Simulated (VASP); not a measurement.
# CsVBr3 (P6_3/mmc) in VASP: single point with PBEsol+U

Aim: the single point of CsVBr3 with PBEsol+U.

Everything below comes from runs of VASP 6.6.1. Logs are shortened: lines on timing, memory, paths and dates and some standing lists are left out, and cuts for length are marked.

## (1) The cell of the first run

It takes space group P6_3/mmc (No. 194, hexagonal). The conventional cell has a = 7.570 Å, b = 7.570 Å, c = 6.320 Å, α = 90.00°, β = 90.00°, γ = 120.00°. Cs (site symmetry -6m2) has 12 Br at 3.79 to 3.89 Å and 6 V at 4.65 Å within 5.0 Å. V (site symmetry -3m) has 6 Br at 2.63 Å and 2 V at 3.16 Å within 3.5 Å. Within 4.0 Å of Br (site symmetry mm2) lie 2 V at 2.63 Å and 8 Br at 3.63 to 3.94 Å and 4 Cs at 3.79 to 3.89 Å.

## (2) Single point, PBEsol+U, collinear spin, ferromagnetic start

The input, INCAR:

```
PREC = Accurate ; ENCUT = 520
EDIFF = 1E-7 ; ISMEAR = 0
SIGMA = 0.05 ; LREAL = False
LASPH = True ; NELM = 150
ALGO = Normal ; ISIF = 2
LWAVE = False ; LCHARG = True
ISPIN = 2 ; MAGMOM = 0 0 3 3 0 0 0 0 0 0
LORBIT = 11 ; LMAXMIX = 4
LDAU = True ; LDAUTYPE = 2
LDAUL = -1 2 -1 ; LDAUU = 0 3 0
LDAUJ = 0 0 0 ; LDAUPRINT = 1
GGA = PS ; LELF = True
LVHAR = True ; NBANDS = 58
```

The input, KPOINTS:

```
regular mesh
0
Gamma
  3 3 3
```

The input, POSCAR:

```
CsVBr3
1.0
    7.5699989100      0.0000000000      0.0000000000
   -3.7849994500      6.5558113600      0.0000000000
    0.0000000000      0.0000000000      6.3199999200
Cs V Br
2 2 6
Direct
    0.3333333333      0.6666666667      0.7500000000
    0.6666666667      0.3333333333      0.2500000000
    0.0000000000      0.0000000000      0.0000000000
    0.0000000000      0.0000000000      0.5000000000
    0.1600000000      0.3200000000      0.2500000000
    0.8400000000      0.1600000000      0.7500000000
    0.6800000000      0.8400000000      0.2500000000
    0.8400000000      0.6800000000      0.7500000000
    0.1600000000      0.8400000000      0.2500000000
    0.3200000000      0.1600000000      0.7500000000
```

Potentials or basis: VASP PAW PBE potentials, release 64 (Cs_sv, V_sv, Br).

Command:

```bash
cat potpaw_PBE.64/Cs_sv/POTCAR potpaw_PBE.64/V_sv/POTCAR potpaw_PBE.64/Br/POTCAR > POTCAR
mpirun -np 1 vasp_std > vasp.out
```

OUTCAR:

```text
PREC = Accurate
   ENCUT = 520
   EDIFF = 1E-7
   ISMEAR = 0
   LREAL = False
   LASPH = True
   NELM = 150
   ISIF = 2
   ISPIN = 2
   LORBIT = 11
   GGA = PS

 ion  position               nearest neighbor table
   1  0.333  0.667  0.750-
   2  0.667  0.333  0.250-
   3  0.000  0.000  0.000-   6 2.63   9 2.63   8 2.63   5 2.63   7 2.63  10 2.63
   4  0.000  0.000  0.500-   6 2.63   9 2.63   8 2.63   5 2.63   7 2.63  10 2.63
   5  0.160  0.320  0.250-   3 2.63   4 2.63
   6  0.840  0.160  0.750-   3 2.63   4 2.63
   7  0.680  0.840  0.250-   3 2.63   4 2.63
   8  0.840  0.680  0.750-   3 2.63   4 2.63
   9  0.160  0.840  0.250-   3 2.63   4 2.63
  10  0.320  0.160  0.750-   3 2.63   4 2.63

  LATTYP: Found a hexagonal cell.
 ALAT       =     7.5699989100
 C/A-ratio  =     0.8348746143

  Lattice vectors:

 A1 = (   7.5699989100,   0.0000000000,   0.0000000000)
 A2 = (  -3.7849994500,   6.5558113600,   0.0000000000)
 A3 = (   0.0000000000,   0.0000000000,   6.3199999200)

Analysis of symmetry for initial positions (statically):
=====================================================================
 Subroutine PRICEL returns:
 Original cell was already a primitive cell.

 Routine SETGRP: Setting up the symmetry group for a
 hexagonal supercell.

 Subroutine GETGRP returns: Found 24 space group operations
 (whereof 12 operations were pure point group operations)
 out of a pool of 24 trial point group operations.

The static configuration has the point symmetry D_3d.
 The point group associated with its full space group is D_6h.

Analysis of symmetry for dynamics (positions and initial velocities):
=====================================================================
 Subroutine PRICEL returns:
 Original cell was already a primitive cell.

 Routine SETGRP: Setting up the symmetry group for a
 hexagonal supercell.

 Subroutine GETGRP returns: Found 24 space group operations
 (whereof 12 operations were pure point group operations)
 out of a pool of 24 trial point group operations.

The dynamic configuration has the point symmetry D_3d.
 The point group associated with its full space group is D_6h.

Analysis of structural, dynamic, and magnetic symmetry:
=====================================================================
 Subroutine PRICEL returns:
 Original cell was already a primitive cell.

 Routine SETGRP: Setting up the symmetry group for a
 hexagonal supercell.

 Subroutine GETGRP returns: Found 24 space group operations
 (whereof 12 operations were pure point group operations)
 out of a pool of 24 trial point group operations.

The overall configuration has the point symmetry D_3d.
 The point group associated with its full space group is D_6h.

 Subroutine INISYM returns: Found 24 space group operations
 (whereof 12 operations are pure point group operations),
 and found     1 'primitive' translations

----------------------------------------------------------------------------------------

                                     Primitive cell

  volume of cell :     313.6457

  direct lattice vectors                    reciprocal lattice vectors
     7.569998910  0.000000000  0.000000000     0.132100415  0.076268210  0.000000000
    -3.784999450  6.555811360  0.000000000     0.000000000  0.152536421  0.000000000
     0.000000000  0.000000000  6.319999920     0.000000000  0.000000000  0.158227850

  length of vectors
     7.569998910  7.569998905  6.319999920     0.152536421  0.152536421  0.158227850

  position of ions in fractional coordinates (direct lattice)
     0.333333333  0.666666667  0.750000000
     0.666666667  0.333333333  0.250000000
     0.000000000  0.000000000  0.000000000
     0.000000000  0.000000000  0.500000000
     0.160000000  0.320000000  0.250000000
     0.840000000  0.160000000  0.750000000
[... 130 lines left out ...]
 -0.0000 -0.0333 -0.0000 -0.0000  0.0376

 occupancies and eigenvectors

  o =  0.0153  v =  0.0000  0.0000  0.0000  0.0000  0.0000  0.4265 -0.4780  0.0000  0.2861 -0.7126      0.0000  0.0000  0.0000  0.0000  0.0000  0.0000  0.0000  0.0000  0.0000  0.0000
  o =  0.0153  v =  0.0000  0.0000  0.0000  0.0000  0.0000  0.7126  0.2861  0.0000  0.4780  0.4265      0.0000  0.0000  0.0000  0.0000  0.0000  0.0000  0.0000  0.0000  0.0000  0.0000
  o =  0.0176  v =  0.0000  0.0000  0.0000  0.0000  0.0000  0.0000  0.0000 -1.0000  0.0000  0.0000      0.0000  0.0000  0.0000  0.0000  0.0000  0.0000  0.0000  0.0000  0.0000  0.0000
  o =  0.0872  v =  0.0000  0.0000  0.0000  0.0000  0.0000  0.2861  0.7126 -0.0000 -0.4265 -0.4780      0.0000  0.0000  0.0000  0.0000  0.0000  0.0000  0.0000  0.0000  0.0000  0.0000
  o =  0.0872  v =  0.0000  0.0000  0.0000  0.0000  0.0000 -0.4780  0.4265  0.0000  0.7126 -0.2861      0.0000  0.0000  0.0000  0.0000  0.0000  0.0000  0.0000  0.0000  0.0000  0.0000
  o =  0.1317  v =  0.2981  0.6987  0.0000 -0.4182 -0.4980  0.0000  0.0000  0.0000  0.0000  0.0000      0.0000  0.0000  0.0000  0.0000  0.0000  0.0000  0.0000  0.0000  0.0000  0.0000
  o =  0.1317  v = -0.4980  0.4182 -0.0000  0.6987 -0.2981  0.0000  0.0000  0.0000  0.0000  0.0000      0.0000  0.0000  0.0000  0.0000  0.0000  0.0000  0.0000  0.0000  0.0000  0.0000
  o =  0.8706  v = -0.0000 -0.0000 -1.0000 -0.0000 -0.0000  0.0000  0.0000  0.0000  0.0000  0.0000      0.0000  0.0000  0.0000  0.0000  0.0000  0.0000  0.0000  0.0000  0.0000  0.0000
  o =  0.8723  v =  0.4182 -0.4980 -0.0000  0.2981 -0.6988  0.0000  0.0000  0.0000  0.0000  0.0000      0.0000  0.0000  0.0000  0.0000  0.0000  0.0000  0.0000  0.0000  0.0000  0.0000
  o =  0.8723  v =  0.6988  0.2981 -0.0000  0.4980  0.4182  0.0000  0.0000  0.0000  0.0000  0.0000      0.0000  0.0000  0.0000  0.0000  0.0000  0.0000  0.0000  0.0000  0.0000  0.0000

atom =   4  type =  2  l = 2

 onsite density matrix

spin component  1

  0.6228  0.0000 -0.0000 -0.3500 -0.0000
  0.0000  0.3811  0.0000  0.0000 -0.3500
 -0.0000  0.0000  0.8706  0.0000 -0.0000
 -0.3500  0.0000  0.0000  0.3811 -0.0000
 -0.0000 -0.3500 -0.0000 -0.0000  0.6228

spin component  2

  0.0376 -0.0000 -0.0000  0.0333 -0.0000
 -0.0000  0.0649 -0.0000  0.0000  0.0333
 -0.0000 -0.0000  0.0176 -0.0000 -0.0000
  0.0333  0.0000 -0.0000  0.0649  0.0000
 -0.0000  0.0333 -0.0000  0.0000  0.0376

 occupancies and eigenvectors

  o =  0.0153  v =  0.0000  0.0000  0.0000  0.0000  0.0000  0.4265  0.4780  0.0000 -0.2861 -0.7126      0.0000  0.0000  0.0000  0.0000  0.0000  0.0000  0.0000  0.0000  0.0000  0.0000
  o =  0.0153  v =  0.0000  0.0000  0.0000  0.0000  0.0000  0.7126 -0.2861  0.0000 -0.4780  0.4265      0.0000  0.0000  0.0000  0.0000  0.0000  0.0000  0.0000  0.0000  0.0000  0.0000
  o =  0.0176  v =  0.0000  0.0000  0.0000  0.0000  0.0000  0.0000 -0.0000 -1.0000 -0.0000  0.0000      0.0000  0.0000  0.0000  0.0000  0.0000  0.0000  0.0000  0.0000  0.0000  0.0000
  o =  0.0872  v =  0.0000  0.0000  0.0000  0.0000  0.0000  0.2861 -0.7126 -0.0000  0.4265 -0.4780      0.0000  0.0000  0.0000  0.0000  0.0000  0.0000  0.0000  0.0000  0.0000  0.0000
  o =  0.0872  v =  0.0000  0.0000  0.0000  0.0000  0.0000 -0.4780 -0.4265  0.0000 -0.7126 -0.2861      0.0000  0.0000  0.0000  0.0000  0.0000  0.0000  0.0000  0.0000  0.0000  0.0000
  o =  0.1317  v =  0.2981 -0.6987  0.0000  0.4182 -0.4980  0.0000  0.0000  0.0000  0.0000  0.0000      0.0000  0.0000  0.0000  0.0000  0.0000  0.0000  0.0000  0.0000  0.0000  0.0000
  o =  0.1317  v = -0.4980 -0.4182 -0.0000 -0.6987 -0.2981  0.0000  0.0000  0.0000  0.0000  0.0000      0.0000  0.0000  0.0000  0.0000  0.0000  0.0000  0.0000  0.0000  0.0000  0.0000
  o =  0.8706  v = -0.0000  0.0000 -1.0000  0.0000 -0.0000  0.0000  0.0000  0.0000  0.0000  0.0000      0.0000  0.0000  0.0000  0.0000  0.0000  0.0000  0.0000  0.0000  0.0000  0.0000
  o =  0.8723  v =  0.4182  0.4980 -0.0000 -0.2981 -0.6988  0.0000  0.0000  0.0000  0.0000  0.0000      0.0000  0.0000  0.0000  0.0000  0.0000  0.0000  0.0000  0.0000  0.0000  0.0000
  o =  0.8723  v =  0.6988 -0.2981 -0.0000 -0.4980  0.4182  0.0000  0.0000  0.0000  0.0000  0.0000      0.0000  0.0000  0.0000  0.0000  0.0000  0.0000  0.0000  0.0000  0.0000  0.0000

 number of electron      85.9999993 magnetization       5.9999960

 Free energy of the ion-electron system (eV)
  ---------------------------------------------------
  ext. energy  EPLUGINS =         0.00000000
  ---------------------------------------------------
  free energy    TOTEN  =       -41.97002544 eV

  energy without entropy =      -41.97002544  energy(sigma->0) =      -41.97002544

 E-fermi :   2.6519     XC(G=0):  -8.6707

 val. band max:        2.3995105725   @ k =   0.3333   0.3333   0.0000
 cond. band min:       4.5466457213   @ k =   0.0000   0.0000   0.0000
 fundamental gap:      2.1471351488
 Fermi energy:         2.6519469459

 spin component 1

 k-point     1 :       0.0000    0.0000    0.0000
  band No.  band energies     occupation
      1     -61.8058      1.00000
      2     -61.7975      1.00000
      3     -35.8833      1.00000
      4     -35.8078      1.00000
      5     -35.8078      1.00000
      6     -35.7953      1.00000
[... 337 lines left out ...]
     54       7.3554      0.00000
     55       7.5477      0.00000
 Fermi energy:         2.6519469459

 spin component 2

 k-point     1 :       0.0000    0.0000    0.0000
  band No.  band energies     occupation
      1     -59.2309      1.00000
      2     -59.2221      1.00000
      3     -33.3359      1.00000
      4     -33.2545      1.00000
      5     -33.2545      1.00000
      6     -33.2394      1.00000
[... 337 lines left out ...]
     54       7.7223      0.00000
     55       8.0004      0.00000
 [bands above 55 left out]

------------------------ aborting loop because EDIFF is reached ----------------------------------------

  FORCE on cell =-STRESS in cart. coord.  units (eV):
  Direction    XX          YY          ZZ          XY          YZ          ZX
  --------------------------------------------------------------------------------------
  -------------------------------------------------------------------------------------
  Total        0.4667003      0.4667003      2.3014932      0.0000000      0.0000000      0.0000000
  in kB        2.3840167      2.3840167     11.7565783      0.0000000      0.0000000      0.0000000
  external PRESSURE =       5.5082039 kB  Pullay stress =       0.0000000 kB

 VOLUME and BASIS-vectors are now :
 -----------------------------------------------------------------------------
  energy-cutoff  :      520.00
  volume of cell :      313.65
      direct lattice vectors                 reciprocal lattice vectors
     7.569998910  0.000000000  0.000000000     0.132100415  0.076268210  0.000000000
    -3.784999450  6.555811360  0.000000000     0.000000000  0.152536421  0.000000000
     0.000000000  0.000000000  6.319999920     0.000000000  0.000000000  0.158227850

 POSITION                                       TOTAL-FORCE (eV/Angst)
 -----------------------------------------------------------------------------------
      0.00000      4.37054      4.74000         0.000000     -0.000000     -0.000000
      3.78500      2.18527      1.58000         0.000000     -0.000000      0.000000
      0.00000      0.00000      0.00000         0.000000     -0.000000      0.000000
      0.00000      0.00000      3.16000         0.000000     -0.000000      0.000000
      0.00000      2.09786      1.58000         0.000000      0.139166     -0.000000
      5.75320      1.04893      4.74000        -0.120521      0.069583     -0.000000
      1.96820      5.50688      1.58000        -0.120521     -0.069583      0.000000
      3.78500      4.45795      4.74000        -0.000000     -0.139166      0.000000
     -1.96820      5.50688      1.58000         0.120521     -0.069583      0.000000
      1.81680      1.04893      4.74000         0.120521      0.069583     -0.000000
 -----------------------------------------------------------------------------------
    total drift:                               -0.000000      0.000000      0.000000

  FREE ENERGIE OF THE ION-ELECTRON SYSTEM (eV)
  ---------------------------------------------------
  free  energy   TOTEN  =       -41.9700254434 eV

  energy  without entropy=      -41.9700254434  energy(sigma->0) =      -41.97002544

 total charge

# of ion       s       p       d       tot
------------------------------------------
    1        1.842   4.694   0.023   6.559
    2        1.842   4.694   0.023   6.559
    3        2.162   6.113   3.079  11.354
    4        2.162   6.113   3.079  11.354
    5        1.598   3.274   0.015   4.886
    6        1.598   3.274   0.015   4.886
    7        1.598   3.274   0.015   4.886
    8        1.598   3.274   0.015   4.886
    9        1.598   3.274   0.015   4.886
   10        1.598   3.274   0.015   4.886
--------------------------------------------------
tot         17.593  41.255   6.294  65.142

 magnetization (x)

# of ion       s       p       d       tot
------------------------------------------
    1        0.000  -0.000   0.000   0.000
    2        0.000  -0.000   0.000   0.000
    3        0.021   0.018   2.644   2.683
    4        0.021   0.018   2.644   2.683
    5       -0.001  -0.015   0.006  -0.010
    6       -0.001  -0.015   0.006  -0.010
    7       -0.001  -0.015   0.006  -0.010
    8       -0.001  -0.015   0.006  -0.010
    9       -0.001  -0.015   0.006  -0.010
   10       -0.001  -0.015   0.006  -0.010
--------------------------------------------------
tot          0.036  -0.056   5.324   5.304
```

Wall time 5 min (1 thread of Intel Xeon Platinum 8488C (Sapphire Rapids), shared host); peak memory 0.59 GiB.

Results:

```yaml
Free_energy: -41.9700 eV
Pressure: 0.6 GPa
Largest_force: 0.139 eV/Å
Band_gap_on_the_k_mesh: 2.15 eV
Net_moment: 6.00 μB per cell
Site_moments: Cs +0.00; V +2.68; Br -0.01 μB
Valence_electrons_inside_the_program's_atomic_spheres: Cs 6.56; V 11.35; Br 4.89
```

Forces on the atoms (eV/Å):
```
Cs   0.000  0.000  0.000
Cs   0.000  0.000  0.000
V    0.000  0.000  0.000
V    0.000  0.000  0.000
Br   0.000  0.139  0.000
Br  -0.121  0.070  0.000
Br  -0.121 -0.070  0.000
Br   0.000 -0.139  0.000
Br   0.121 -0.070  0.000
Br   0.121  0.070  0.000
```

Stress tensor (GPa, compression positive):
```
0.24 0.00 0.00
0.00 0.24 0.00
0.00 0.00 1.18
```

Eigenvalues of the final occupation matrices:
| site | spin | trace | eigenvalues |
| --- | --- | --- | --- |
| site 3 d | 1 | 2.88 | 0.13 0.13 0.87 0.87 0.87 |
| site 3 d | 2 | 0.22 | 0.02 0.02 0.02 0.09 0.09 |
| site 4 d | 1 | 2.88 | 0.13 0.13 0.87 0.87 0.87 |
| site 4 d | 2 | 0.22 | 0.02 0.02 0.02 0.09 0.09 |

Caveat: the PAW data sets were made with another functional, which shifts forces and pressure a little; spin-orbit coupling is left out, which moves the levels of the heavy elements; an odd mesh through Γ misses points on the zone boundary, where band edges can lie.
